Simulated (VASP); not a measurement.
# Hf2Sb (P4_2/mnm) in VASP: a series of runs

Runs on Hf2Sb. Level: PBEsol. Tasks: single point, relaxation of cell and atoms.

All numbers are computed with VASP 6.6.1; they aren't measurements. Logs are shortened: lines on timing, memory, paths and dates and some standing lists are left out, and cuts for length are marked.

## 1. The cell of the first run

It takes space group P4_2/mnm (No. 136, tetragonal). Conventional cell: a = 6.409 Å, b = 6.409 Å, c = 3.944 Å, α = 90.00°, β = 90.00°, γ = 90.00°. Within 3.5 Å of Hf (site symmetry m2m) lie 3 Sb at 2.67 to 2.71 Å. Within 3.5 Å of Sb (site symmetry mmm) lie 6 Hf at 2.67 to 2.71 Å.

## 2. Single point, PBEsol

INCAR reads:

```
  PREC = Accurate
  ENCUT = 520
  EDIFF = 1E-6
  ISMEAR = 0
  SIGMA = 0.1
  LREAL = F
  LASPH = T
  NELM = 100
  ALGO = Fast
  ISIF = 2
  LWAVE = F
  LCHARG = F
  GGA = PS
  NBANDS = 34
```

KPOINTS reads:

```
regular mesh
0
Gamma
  4 4 6
```

POSCAR reads:

```
Hf2Sb
1.0
    6.4091496245      0.0000000000      0.0000000000
    0.0000000000      6.4091496245      0.0000000000
    0.0000000000      0.0000000000      3.9436082216
Hf Sb
4 2
Direct
    0.2941198006      0.2941198006      0.0000000000
    0.7058801994      0.7058801994      0.0000000000
    0.7941198006      0.2058801994      0.5000000000
    0.2058801994      0.7941198006      0.5000000000
    0.0000000000      0.0000000000      0.0000000000
    0.5000000000      0.5000000000      0.5000000000
```

Potentials or basis: VASP PAW PBE potentials, release 64 (Hf_pv, Sb).

Run with:

```console
cat potpaw_PBE.64/Hf_pv/POTCAR potpaw_PBE.64/Sb/POTCAR > POTCAR
mpirun -np 1 vasp_std > vasp.out
```

OUTCAR:

```text
PREC = Accurate
   ENCUT = 520
   EDIFF = 1E-6
   ISMEAR = 0
   LREAL = F
   LASPH = T
   NELM = 100
   ISIF = 2
   GGA = PS

 ion  position               nearest neighbor table
   1  0.294  0.294  0.000-   5 2.67   6 2.71   6 2.71   2 3.73   4 3.80   3 3.80   4 3.80   3 3.80
                             4 3.80   4 3.80   3 3.80   3 3.80
   2  0.706  0.706  0.000-   5 2.67   6 2.71   6 2.71   1 3.73   4 3.80   3 3.80   4 3.80   3 3.80
                             3 3.80   3 3.80   4 3.80   4 3.80
   3  0.794  0.206  0.500-   6 2.67   5 2.71   5 2.71   4 3.73   1 3.80   1 3.80   2 3.80   2 3.80
                             2 3.80   2 3.80   1 3.80   1 3.80
   4  0.206  0.794  0.500-   6 2.67   5 2.71   5 2.71   3 3.73   1 3.80   1 3.80   2 3.80   2 3.80
                             1 3.80   1 3.80   2 3.80   2 3.80
   5  0.000  0.000  0.000-   1 2.67   2 2.67   3 2.71   4 2.71   3 2.71   4 2.71
   6  0.500  0.500  0.500-   3 2.67   4 2.67   1 2.71   2 2.71   1 2.71   2 2.71

  LATTYP: Found a simple tetragonal cell.
 ALAT       =     6.4091496245
 C/A-ratio  =     0.6153091210

  Lattice vectors:

 A1 = (   6.4091496245,   0.0000000000,   0.0000000000)
 A2 = (   0.0000000000,   6.4091496245,   0.0000000000)
 A3 = (   0.0000000000,   0.0000000000,   3.9436082216)

Analysis of symmetry for initial positions (statically):
=====================================================================
 Subroutine PRICEL returns:
 Original cell was already a primitive cell.

 Routine SETGRP: Setting up the symmetry group for a
 simple tetragonal supercell.

 Subroutine GETGRP returns: Found 16 space group operations
 (whereof  8 operations were pure point group operations)
 out of a pool of 16 trial point group operations.

The static configuration has the point symmetry D_2h.
 The point group associated with its full space group is D_4h.

Analysis of symmetry for dynamics (positions and initial velocities):
=====================================================================
 Subroutine PRICEL returns:
 Original cell was already a primitive cell.

 Routine SETGRP: Setting up the symmetry group for a
 simple tetragonal supercell.

 Subroutine GETGRP returns: Found 16 space group operations
 (whereof  8 operations were pure point group operations)
 out of a pool of 16 trial point group operations.

The dynamic configuration has the point symmetry D_2h.
 The point group associated with its full space group is D_4h.

 Subroutine INISYM returns: Found 16 space group operations
 (whereof  8 operations are pure point group operations),
 and found     1 'primitive' translations

[... 109 lines left out ...]
   POTIM  = 0.5000    time-step for ionic-motion
   TEBEG  =    0.0;   TEEND  =   0.0 temperature during run
   PSTRESS=    0.0 pullay stress
   NELECT =      50.0000    total number of electrons
   NUPDOWN=      -1.0000    fix difference up-down
   EMIN   =  10.00;   EMAX   =-10.00  energy-range for DOS
   EFERMI =   0.00;   METHOD = LEGACY
   ISMEAR =     0;   SIGMA  =   0.10  broadening in eV -4-tet -1-fermi 0-gaus
   EFERMI_NEDOS =   21; number of points for ismear=-14 and -15
   IALGO  =     68    algorithm
   IMIX   =      4    mixing-type and parameters
     AMIX     =   0.40;   BMIX     =  1.00
     AMIX_MAG =   1.60;   BMIX_MAG =  1.00
  volume/ion in A,a.u.               =      27.00       182.20
  Fermi-wavevector in a.u.,A,eV,Ry     =   1.106369  2.090734 16.654241  1.224052
  Thomas-Fermi vector in A             =   2.242869
   LORBIT       =      0    0 simple, 1 ext, 2 COOP (PROOUT), +10 PAW based schemes
   GGA     = PS    functional components
   LHFCALC =     F    Hartree Fock is set to
   AEXX    =    0.0000 exact exchange contribution
   IVDW    =     0    specifies the selected vdW correction
   LEPSILON=     F    determine dielectric tensor
   LRPA    =     F    only Hartree local field effects (RPA)
 non-spin polarized calculation
 RMM-DIIS sequential band-by-band and
 Gauss-broadening in eV      SIGMA  =   0.10
  energy-cutoff  :      520.00
  volume of cell :      161.99
 maximum number of plane-waves:      4392
 NGX is ok and might be reduce to    48
   NGX = 23   NGY = 23   NGZ = 15

 number of electron      49.9999996 magnetization

 Free energy of the ion-electron system (eV)
  ---------------------------------------------------
  ext. energy  EPLUGINS =         0.00000000
  ---------------------------------------------------
  free energy    TOTEN  =       -47.85585252 eV

  energy without entropy =      -47.84314449  energy(sigma->0) =      -47.84949850

 E-fermi :   5.0890     XC(G=0): -10.2685

 val. band max:        5.0165724166   @ k =   0.2500   0.2500   0.5000
 cond. band min:       5.1101209612   @ k =   0.5000   0.5000   0.1667
 fundamental gap:      0.0935485446
 Fermi energy:         5.0889584183

 k-point     1 :       0.0000    0.0000    0.0000
  band No.  band energies     occupation
      1     -26.5090      2.00000
      2     -26.4086      2.00000
      3     -26.4086      2.00000
      4     -26.3864      2.00000
      5     -26.3722      2.00000
      6     -26.3538      2.00000
[... 877 lines left out ...]
     33       7.6147      0.00000
     34       7.6409      0.00000

------------------------ aborting loop because EDIFF is reached ----------------------------------------

  FORCE on cell =-STRESS in cart. coord.  units (eV):
  Direction    XX          YY          ZZ          XY          YZ          ZX
  --------------------------------------------------------------------------------------
  -------------------------------------------------------------------------------------
  Total        0.1848150      0.1848150      0.2704799      0.0000000      0.0000000      0.0000000
  in kB        1.8279032      1.8279032      2.6751680      0.0000000      0.0000000      0.0000000
  external PRESSURE =       2.1103248 kB  Pullay stress =       0.0000000 kB

 VOLUME and BASIS-vectors are now :
 -----------------------------------------------------------------------------
  energy-cutoff  :      520.00
  volume of cell :      161.99
      direct lattice vectors                 reciprocal lattice vectors
     6.409149625  0.000000000  0.000000000     0.156026939  0.000000000  0.000000000
     0.000000000  6.409149625  0.000000000     0.000000000  0.156026939  0.000000000
     0.000000000  0.000000000  3.943608222     0.000000000  0.000000000  0.253574885

 POSITION                                       TOTAL-FORCE (eV/Angst)
 -----------------------------------------------------------------------------------
      1.88506      1.88506      0.00000        -0.005511     -0.005511      0.000000
      4.52409      4.52409      0.00000         0.005511      0.005511      0.000000
      5.08963      1.31952      1.97180        -0.005511      0.005511      0.000000
      1.31952      5.08963      1.97180         0.005511     -0.005511      0.000000
      0.00000      0.00000      0.00000         0.000000     -0.000000      0.000000
      3.20457      3.20457      1.97180         0.000000     -0.000000      0.000000
 -----------------------------------------------------------------------------------
    total drift:                                0.000000      0.000000     -0.000000

  FREE ENERGIE OF THE ION-ELECTRON SYSTEM (eV)
  ---------------------------------------------------
  free  energy   TOTEN  =       -47.8558525196 eV

  energy  without entropy=      -47.8431444902  energy(sigma->0) =      -47.84949850
```

Wall time 4.6 min (1 thread of Oxide Virtual Turin-like, shared host); peak memory 0.27 GiB.

Results:

```
Free energy            : -47.8559 eV
Pressure               : 0.2 GPa
Largest force          : 0.008 eV/Å
Band gap on the k mesh : zero (bands 25 and 26 overlap by 1.56 eV)
```

Forces in eV/Å, atoms in the order of the input:
```
Hf  -0.006 -0.006  0.000
Hf   0.006  0.006  0.000
Hf  -0.006  0.006  0.000
Hf   0.006 -0.006  0.000
Sb   0.000  0.000  0.000
Sb   0.000  0.000  0.000
```

Caveat: the PAW data sets were made with another functional, which shifts forces and pressure a little; spin-orbit coupling is left out, which moves the levels of the heavy elements.

## 3. Relaxation of cell and atoms, PBEsol

This run uses another cell than the first one, of 20.53 Å³/atom.

INCAR reads:

```
SYSTEM = Hf2Sb
PREC     = Accurate       ! precision mode
ENCUT    = 600            ! plane-wave cutoff, eV
EDIFF    = 1E-6           ! SCF threshold, eV
ISMEAR   = 0              ! smearing method
SIGMA    = 0.1            ! smearing width, eV
LREAL    = .FALSE.        ! projectors in reciprocal space
LASPH    = .TRUE.         ! aspherical terms in the spheres
NELM     = 80             ! most SCF steps
ALGO     = Fast           ! electronic algorithm
ISIF     = 3              ! what is computed and relaxed
LWAVE    = .FALSE.        ! write WAVECAR
LCHARG   = .FALSE.        ! write CHGCAR
GGA      = PS             ! functional
IBRION   = 2              ! ionic algorithm
NSW      = 80             ! ionic steps
EDIFFG   = -0.05          ! ionic threshold
```

KPOINTS reads:

```
Automatic mesh
0
G
  4 4 6
  0 0 0
```

POSCAR reads:

```
Hf2Sb
1.0
    5.8687837432      0.0000000000      0.0000000000
    0.0000000000      5.8687837432      0.0000000000
    0.0000000000      0.0000000000      3.5768219996
Hf Sb
4 2
Direct
    0.2954633019      0.2954633019      0.0000000000
    0.7045366981      0.7045366981      0.0000000000
    0.7954633019      0.2045366981      0.5000000000
    0.2045366981      0.7954633019      0.5000000000
    0.0000000000      0.0000000000      0.0000000000
    0.5000000000      0.5000000000      0.5000000000
```

Potentials or basis: VASP PAW PBE potentials, release 64 (Hf_pv, Sb).

Run with:

```console
cat potpaw_PBE.64/Hf_pv/POTCAR potpaw_PBE.64/Sb/POTCAR > POTCAR
mpirun -np 1 vasp_std > vasp.out
```

Wall time 42 min (1 thread of Oxide Virtual Turin-like, shared host); peak memory 0.29 GiB.

It converged, with:

```yaml
Free_energy: -47.8522 eV
Relaxed_volume: 27.06 Å³/atom
Relaxed_cell: a = 6.427 Å, b = 6.427 Å, c = 3.929 Å, α = 90.00°, β = 90.00°, γ = 90.00°
Space_group_after_relaxing_to_0.1_Å: P4_2/mnm (No. 136)
Pressure_after_relaxing: 0.0 GPa
Largest_force_after_relaxing: 0.023 eV/Å
Band_gap_on_the_k_mesh: zero (bands 25 and 26 overlap by 1.52 eV)
```

Forces in eV/Å, atoms in the order of the input:
```
Hf   0.016  0.016  0.000
Hf  -0.016 -0.016  0.000
Hf   0.016 -0.016  0.000
Hf  -0.016  0.016  0.000
Sb   0.000  0.000  0.000
Sb   0.000  0.000  0.000
```

Stress tensor (GPa, compression positive):
```
-0.01  0.00  0.00
 0.00 -0.01  0.00
 0.00  0.00  0.11
```

Final structure:
```cif
data_structure
_symmetry_space_group_name_H-M 'P 1'
_symmetry_Int_Tables_number 1
_cell_length_a 6.4274
_cell_length_b 6.4274
_cell_length_c 3.9295
_cell_angle_alpha 90.000
_cell_angle_beta 90.000
_cell_angle_gamma 90.000
_cell_volume 162.33
loop_
_atom_site_label
_atom_site_type_symbol
_atom_site_fract_x
_atom_site_fract_y
_atom_site_fract_z
_atom_site_occupancy
Hf1 Hf 0.29335 0.29335 0.00000 1
Hf2 Hf 0.70665 0.70665 0.00000 1
Hf3 Hf 0.79335 0.20665 0.50000 1
Hf4 Hf 0.20665 0.79335 0.50000 1
Sb1 Sb 0.00000 0.00000 0.00000 1
Sb2 Sb 0.50000 0.50000 0.50000 1
```

Levels at points of the mesh, in eV from the Fermi level:
```
           k point  band 24  band 25  band 26  band 27  band 28  band 29
(0.00, 0.00, 0.00)     0.05     0.48     0.48     0.49     0.57     0.60
(0.50, 0.00, 0.00)    -0.71     0.80     0.80     0.89     0.89     1.07
(0.50, 0.50, 0.00)    -0.64     0.35     0.35     0.74     0.74     0.93
(0.00, 0.00, 0.50)    -0.93    -0.72    -0.72     0.99     0.99     1.63
(0.50, 0.00, 0.50)    -1.24    -0.38    -0.38     1.39     1.39     1.87
(0.50, 0.50, 0.50)    -0.65    -0.46    -0.46     0.67     0.67     1.96
```

Caveat: the volume moved by over 15 % at a fixed basis, so the end points are rough; the PAW data sets were made with another functional, which shifts forces and pressure a little; spin-orbit coupling is left out, which moves the levels of the heavy elements; the relaxation stopped at a loose force limit of 0.05 eV/Å, so its end isn't a converged minimum.

The gap in the log of VASP goes by the Fermi energy; the results here count the filled bands.